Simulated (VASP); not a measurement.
# CsGeCl3 (R3m) in VASP: electric field gradients with r2SCAN

Aim: the electric field gradients of CsGeCl3 with r2SCAN.

All numbers are computed with VASP 6.6.1; they aren't measurements. Logs are shortened: lines on timing, memory, paths and dates and some standing lists are left out, and cuts for length are marked.

## Step 1: The cell of the first run

Symmetry: R3m, No. 160, trigonal system. The conventional cell has a = 7.694 Å, b = 7.694 Å, c = 9.535 Å, α = 90.00°, β = 90.00°, γ = 120.00°. Cs (site symmetry 3m) has 12 Cl at 3.86 to 3.90 Å and 8 Ge at 4.60 to 4.93 Å within 5.1 Å. Within 3.2 Å of Ge (site symmetry 3m) lie 6 Cl at 2.37 to 3.10 Å. Cl (site symmetry m) has 2 Ge at 2.37 to 3.10 Å within 3.2 Å.

## Step 2: Electric field gradients, r2SCAN

The input, POSCAR:

```
CsGeCl3
1.0
    3.8468163907      2.2209604787      3.1783005336
   -3.8468163907      2.2209604787      3.1783005336
    0.0000000000     -4.4419209574      3.1783005336
Cs Ge Cl
1 1 3
Direct
    0.9984033500      0.9984033500      0.9984033500
    0.5155331500      0.5155331500      0.5155331500
    0.4967126700      0.4967126700      0.9486381700
    0.4967126700      0.9486381700      0.4967126700
    0.9486381700      0.4967126700      0.4967126700
```

The input, INCAR.step1:

```
SYSTEM = CsGeCl3
  ALGO = Normal
  EDIFF = 1E-5
  ENCUT = 450
  GGA = PE
  GGA_COMPAT = .False.
  ISMEAR = -1
  LASPH = .True.
  LCHARG = .False.
  LREAL = .False.
  LWAVE = .True.
  NBANDS = 30
  NELM = 120
  PREC = Accurate
  SIGMA = 0.03
```

The input, INCAR.step2:

```
SYSTEM = CsGeCl3
  ALGO = Normal
  EDIFF = 1E-8
  ENCUT = 450
  GGA_COMPAT = .False.
  ISIF = 2
  ISMEAR = -1
  ISTART = 1
  LASPH = .True.
  LCHARG = .False.
  LEFG = .True.
  LMIXTAU = .True.
  LREAL = .False.
  LWAVE = .False.
  METAGGA = R2SCAN
  NBANDS = 30
  NELM = 120
  PREC = Accurate
  SIGMA = 0.03
```

The input, KPOINTS:

```
k-points
0
Gamma
  4 4 4
  0 0 0
```

Potentials or basis: VASP PAW PBE potentials, release 64 (Cs_sv, Ge_d, Cl).

Command:

```
cat potpaw_PBE.64/Cs_sv/POTCAR potpaw_PBE.64/Ge_d/POTCAR potpaw_PBE.64/Cl/POTCAR > POTCAR
cp INCAR.step1 INCAR
mpirun -np 1 vasp_std > vasp.out
cp INCAR.step2 INCAR
mpirun -np 1 vasp_std > vasp.out
```

OUTCAR:

```text
SYSTEM = CsGeCl3
   EDIFF = 1E-8
   ENCUT = 450
   ISIF = 2
   ISMEAR = -1
   ISTART = 1
   LASPH = .True.
   LREAL = .False.
   METAGGA = R2SCAN
   NELM = 120
   PREC = Accurate

 ion  position               nearest neighbor table
   1  0.998  0.998  0.998-
   2  0.516  0.516  0.516-   4 2.37   5 2.37   3 2.37
   3  0.497  0.497  0.949-   2 2.37
   4  0.497  0.949  0.497-   2 2.37
   5  0.949  0.497  0.497-   2 2.37

  LATTYP: Found a trigonal (rhomboedric) cell.
 ALAT       =     5.4618912543
 COS(alpha) =     0.0079197291

  Lattice vectors:

 A1 = (   3.8468163907,   2.2209604787,   3.1783005336)
 A2 = (  -3.8468163907,   2.2209604787,   3.1783005336)
 A3 = (   0.0000000000,  -4.4419209574,   3.1783005336)

Analysis of symmetry for initial positions (statically):
=====================================================================
 Subroutine PRICEL returns:
 Original cell was already a primitive cell.

 Routine SETGRP: Setting up the symmetry group for a
 trigonal (rhombohedral) supercell.

 Subroutine GETGRP returns: Found  6 space group operations
 (whereof  6 operations were pure point group operations)
 out of a pool of 12 trial point group operations.

The static configuration has the point symmetry C_3v.

Analysis of symmetry for dynamics (positions and initial velocities):
=====================================================================
 Subroutine PRICEL returns:
 Original cell was already a primitive cell.

 Routine SETGRP: Setting up the symmetry group for a
 trigonal (rhombohedral) supercell.

 Subroutine GETGRP returns: Found  6 space group operations
 (whereof  6 operations were pure point group operations)
 out of a pool of 12 trial point group operations.

The dynamic configuration has the point symmetry C_3v.

 Subroutine INISYM returns: Found  6 space group operations
 (whereof  6 operations are pure point group operations),
 and found     1 'primitive' translations

----------------------------------------------------------------------------------------

                                     Primitive cell

  volume of cell :     162.9253

  direct lattice vectors                    reciprocal lattice vectors
     3.846816391  2.220960479  3.178300534     0.129977610  0.075042608  0.104877852
    -3.846816391  2.220960479  3.178300534    -0.129977610  0.075042608  0.104877852
     0.000000000 -4.441920957  3.178300534     0.000000000 -0.150085216  0.104877852

  length of vectors
     5.461891254  5.461891254  5.461891254     0.183098159  0.183098159  0.183098159

  position of ions in fractional coordinates (direct lattice)
     0.998403350  0.998403350  0.998403350
     0.515533150  0.515533150  0.515533150
     0.496712670  0.496712670  0.948638170
     0.496712670  0.948638170  0.496712670
     0.948638170  0.496712670  0.496712670

  ion indices of the primitive-cell ions
   primitive index   ion index
                 1           1
                 2           2
                 3           3
                 4           4
                 5           5

----------------------------------------------------------------------------------------

 KPOINTS: k-points

Automatic generation of k-mesh.
 Grid dimensions read from file:
 generate k-points for:    4    4    4

 Generating k-lattice:

  Cartesian coordinates                     Fractional coordinates (reciprocal lattice)
     0.032494402  0.018760652  0.026219463     0.250000000  0.000000000 -0.000000000
    -0.032494402  0.018760652  0.026219463     0.000000000  0.250000000 -0.000000000
     0.000000000 -0.037521304  0.026219463    -0.000000000 -0.000000000  0.250000000

  Length of vectors
     0.045774540  0.045774540  0.045774540

  Shift w.r.t. Gamma in fractional coordinates (k-lattice)
     0.000000000  0.000000000  0.000000000

 Subroutine IBZKPT returns following result:
 ===========================================

 Found     13 irreducible k-points:

 Following reciprocal coordinates:
            Coordinates               Weight
  0.000000  0.000000  0.000000      1.000000
  0.250000 -0.000000 -0.000000      6.000000
  0.500000 -0.000000 -0.000000      3.000000
  0.250000  0.250000 -0.000000      6.000000
  0.500000  0.250000 -0.000000     12.000000
 -0.250000  0.250000  0.000000      6.000000
  0.500000  0.500000 -0.000000      3.000000
  0.250000  0.250000  0.250000      2.000000
  0.500000  0.250000  0.250000      6.000000
 -0.250000  0.250000  0.250000      6.000000
  0.500000  0.500000  0.250000      6.000000
 -0.250000  0.500000  0.250000      6.000000
  0.500000  0.500000  0.500000      1.000000
   k-points           NKPTS =     13   k-points in BZ     NKDIM =     13   number of bands    NBANDS=     30
   number of dos      NEDOS =    301   number of ions     NIONS =      5
   total plane-waves  NPLWV =  64000
   dimension x,y,z NGX =    40 NGY =   40 NGZ =   40
   dimension x,y,z NGXF=    80 NGYF=   80 NGZF=   80
   ions per type =               1   1   3
   NGX,Y,Z   is equivalent  to a cutoff of  12.17, 12.17, 12.17 a.u.
   NGXF,Y,Z  is equivalent  to a cutoff of  24.35, 24.35, 24.35 a.u.
 SYSTEM =  CsGeCl3
   PREC   = accura    normal or accurate (medium, high low for compatibility)
   ISTART =      1    job   : 0-new  1-cont  2-samecut
   ICHARG =      0    charge: 1-file 2-atom 10-const
   ISPIN  =      1    spin polarized calculation?
   LNONCOLLINEAR =      F non collinear calculations
   LSORBIT =      F    spin-orbit coupling
   LASPH  =      T    aspherical Exc in radial PAW
   ENCUT  =  450.0 eV  33.07 Ry    5.75 a.u.   9.45  9.45  9.45*2*pi/ulx,y,z
   NELM   =    120;   NELMIN=  2; NELMDL=  0     # of ELM steps
   EDIFF  = 0.1E-07   stopping-criterion for ELM
   LREAL  =      F    real-space projection
   EDIFFG = 0.1E-06   stopping-criterion for IOM
   NSW    =      0    number of steps for IOM
   IBRION =     -1    ionic relax: 0-MD 1-quasi-New 2-CG
   NFREE  =      0    steps in history (QN), initial steepest desc. (CG)
   ISIF   =      2    stress and relaxation
   ISYM   =      2    0-nonsym 1-usesym 2-fastsym
   POTIM  = 0.5000    time-step for ionic-motion
   TEBEG  =    0.0;   TEEND  =   0.0 temperature during run
   PSTRESS=    0.0 pullay stress
   NELECT =      44.0000    total number of electrons
   NUPDOWN=      -1.0000    fix difference up-down
   EMIN   =  10.00;   EMAX   =-10.00  energy-range for DOS
   EFERMI =   0.00;   METHOD = LEGACY
   ISMEAR =    -1;   SIGMA  =   0.03  broadening in eV -4-tet -1-fermi 0-gaus
   EFERMI_NEDOS =   21; number of points for ismear=-14 and -15
   IALGO  =     38    algorithm
   IMIX   =      4    mixing-type and parameters
     AMIX     =   0.40;   BMIX     =  1.00
     AMIX_MAG =   1.60;   BMIX_MAG =  1.00
  volume/ion in A,a.u.               =      32.59       219.89
  Fermi-wavevector in a.u.,A,eV,Ry     =   1.058188  1.999686 15.235289  1.119762
  Thomas-Fermi vector in A             =   2.193488
   LORBIT       =      0    0 simple, 1 ext, 2 COOP (PROOUT), +10 PAW based schemes
   METAGGA = R2SCAN    functional components
   LHFCALC =     F    Hartree Fock is set to
   AEXX    =    0.0000 exact exchange contribution
   IVDW    =     0    specifies the selected vdW correction
   LEPSILON=     F    determine dielectric tensor
   LRPA    =     F    only Hartree local field effects (RPA)
 non-spin polarized calculation
  energy-cutoff  :      450.00
  volume of cell :      162.93
 maximum number of plane-waves:      3542
 NGX is ok and might be reduce to    40
   NGX = 19   NGY = 19   NGZ = 19

 number of electron      44.0000000 magnetization

 Free energy of the ion-electron system (eV)
  ---------------------------------------------------
  ext. energy  EPLUGINS =         0.00000000
  ---------------------------------------------------
  free energy    TOTEN  =       -64.62216137 eV

  energy without entropy =      -64.62216137  energy(sigma->0) =      -64.62216137

 E-fermi :   1.8744     XC(G=0):  -8.3786

 val. band max:        1.2801107676   @ k =   0.5000   0.5000   0.5000
 cond. band min:       3.6905397898   @ k =   0.5000   0.5000   0.5000
 fundamental gap:      2.4104290223
 Fermi energy:         1.8743952347

 k-point     1 :       0.0000    0.0000    0.0000
  band No.  band energies     occupation
      1     -24.0156      2.00000
      2     -24.0156      2.00000
      3     -23.9674      2.00000
      4     -23.9674      2.00000
      5     -23.9398      2.00000
      6     -20.6231      2.00000
[... 22 lines left out ...]
     29       7.5969      0.00000
     30       7.5969      0.00000

 k-point     2 :       0.2500   -0.0000   -0.0000
  band No.  band energies     occupation
      1     -24.0157      2.00000
      2     -24.0151      2.00000
      3     -23.9675      2.00000
      4     -23.9673      2.00000
      5     -23.9398      2.00000
      6     -20.6211      2.00000
[... 22 lines left out ...]
     29       7.2029      0.00000
     30       7.8836      0.00000

 k-point     3 :       0.5000   -0.0000   -0.0000
  band No.  band energies     occupation
      1     -24.0157      2.00000
      2     -24.0145      2.00000
      3     -23.9675      2.00000
      4     -23.9671      2.00000
      5     -23.9398      2.00000
      6     -20.6191      2.00000
[... 319 lines left out ...]
     29       8.0264      0.00000
     30       8.3227      0.00000

 k-point    13 :       0.5000    0.5000    0.5000
  band No.  band energies     occupation
      1     -24.0139      2.00000
      2     -24.0139      2.00000
      3     -23.9670      2.00000
      4     -23.9670      2.00000
      5     -23.9399      2.00000
      6     -20.6135      2.00000
[... 22 lines left out ...]
     29       7.3788      0.00000
     30       8.7680      0.00000

------------------------ aborting loop because EDIFF is reached ----------------------------------------

  FORCE on cell =-STRESS in cart. coord.  units (eV):
  Direction    XX          YY          ZZ          XY          YZ          ZX
  --------------------------------------------------------------------------------------
  -------------------------------------------------------------------------------------
  Total       -0.0971833     -0.0971833     -0.1316509      0.0000000      0.0000000     -0.0000000
  in kB       -0.9556826     -0.9556826     -1.2946307      0.0000000      0.0000000     -0.0000000
  external PRESSURE =      -1.0686653 kB  Pullay stress =       0.0000000 kB

 VOLUME and BASIS-vectors are now :
 -----------------------------------------------------------------------------
  energy-cutoff  :      450.00
  volume of cell :      162.93
      direct lattice vectors                 reciprocal lattice vectors
     3.846816391  2.220960479  3.178300534     0.129977610  0.075042608  0.104877852
    -3.846816391  2.220960479  3.178300534    -0.129977610  0.075042608  0.104877852
     0.000000000 -4.441920957  3.178300534     0.000000000 -0.150085216  0.104877852

 POSITION                                       TOTAL-FORCE (eV/Angst)
 -----------------------------------------------------------------------------------
      0.00000      0.00000      9.51968        -0.000000     -0.000000     -0.005810
      0.00000      0.00000      4.91556        -0.000000     -0.000000     -0.007544
      0.00000     -2.00742      6.17246        -0.000000     -0.002893      0.004451
     -1.73847      1.00371      6.17246        -0.002505      0.001447      0.004451
      1.73847      1.00371      6.17246         0.002505      0.001447      0.004451
 -----------------------------------------------------------------------------------
    total drift:                               -0.000000     -0.000019      0.026880

  FREE ENERGIE OF THE ION-ELECTRON SYSTEM (eV)
  ---------------------------------------------------
  free  energy   TOTEN  =       -64.6221613724 eV

  energy  without entropy=      -64.6221613723  energy(sigma->0) =      -64.62216137

 Electric field gradients (V/A^2)
---------------------------------------------------------------------
 ion       V_xx      V_yy      V_zz      V_xy      V_xz      V_yz
---------------------------------------------------------------------
   1      -1.792    -1.792     3.583     0.000    -0.000     0.000
   2      33.816    33.816   -67.633     0.000     0.000     0.000
   3     -61.721    72.643   -10.923     0.000    -0.000   -84.814
   4      39.052   -28.130   -10.923   -58.181   -73.451    42.407
   5      39.052   -28.130   -10.923    58.181    73.451    42.407
---------------------------------------------------------------------

 Electric field gradients after diagonalization (V/A^2)
 (convention: |V_zz| > |V_xx| > |V_yy|)
----------------------------------------------------------------------
 ion       V_xx      V_yy      V_zz     asymmetry (V_yy - V_xx)/ V_zz
----------------------------------------------------------------------
   1      -1.792    -1.792     3.583       0.000
   2      33.816    33.816   -67.633       0.000
   3     -63.687   -61.721   125.408       0.016
   4     -63.687   -61.721   125.408       0.016
   5     -63.687   -61.721   125.408       0.016
----------------------------------------------------------------------

           NMR quadrupolar parameters

 Cq : quadrupolar parameter    Cq=e*Q*V_zz/h
 eta: asymmetry parameters     (V_yy - V_xx)/ V_zz
 Q  : nuclear electric quadrupole moment in mb (millibarn)
----------------------------------------------------------------------
 ion       Cq(MHz)       eta       Q (mb)
----------------------------------------------------------------------
   1       0.009       0.000       1.000
   2      -0.164       0.000       1.000
   3       0.303       0.016       1.000
   4       0.303       0.016       1.000
   5       0.303       0.016       1.000
----------------------------------------------------------------------
```

It took 5.5 min on 1 thread of Intel Xeon 8481C, shared host; peak memory 0.28 GiB.

What came out:

```
Free energy                             : -64.6222 eV
Pressure                                : -0.1 GPa
Largest force                           : 0.008 eV/Å
Band gap on the k mesh                  : 2.41 eV
Largest electric field gradient by atom : Cs +3.6; Ge -67.6; Cl +125.4 V/Å²
```

Forces in eV/Å, atoms in the order of the input:
```
Cs   0.000  0.000 -0.006
Ge   0.000  0.000 -0.008
Cl   0.000 -0.003  0.004
Cl  -0.003  0.001  0.004
Cl   0.003  0.001  0.004
```

Electric field gradients, principal values (V/Å²):
```tsv
atom	least	middle	greatest (by size)
1 Cs	-1.792	-1.792	3.583
2 Ge	33.816	33.816	-67.633
3 Cl	-61.721	-63.687	125.408
4 Cl	-61.721	-63.687	125.408
5 Cl	-61.721	-63.687	125.408
```

Caveat: without QUAD_EFG the Cq values of the log hold for a quadrupole moment of 1 mb, not for the nuclei; the PAW data sets were made with another functional, which shifts forces and pressure a little; spin-orbit coupling is left out, which moves the levels of the heavy elements.
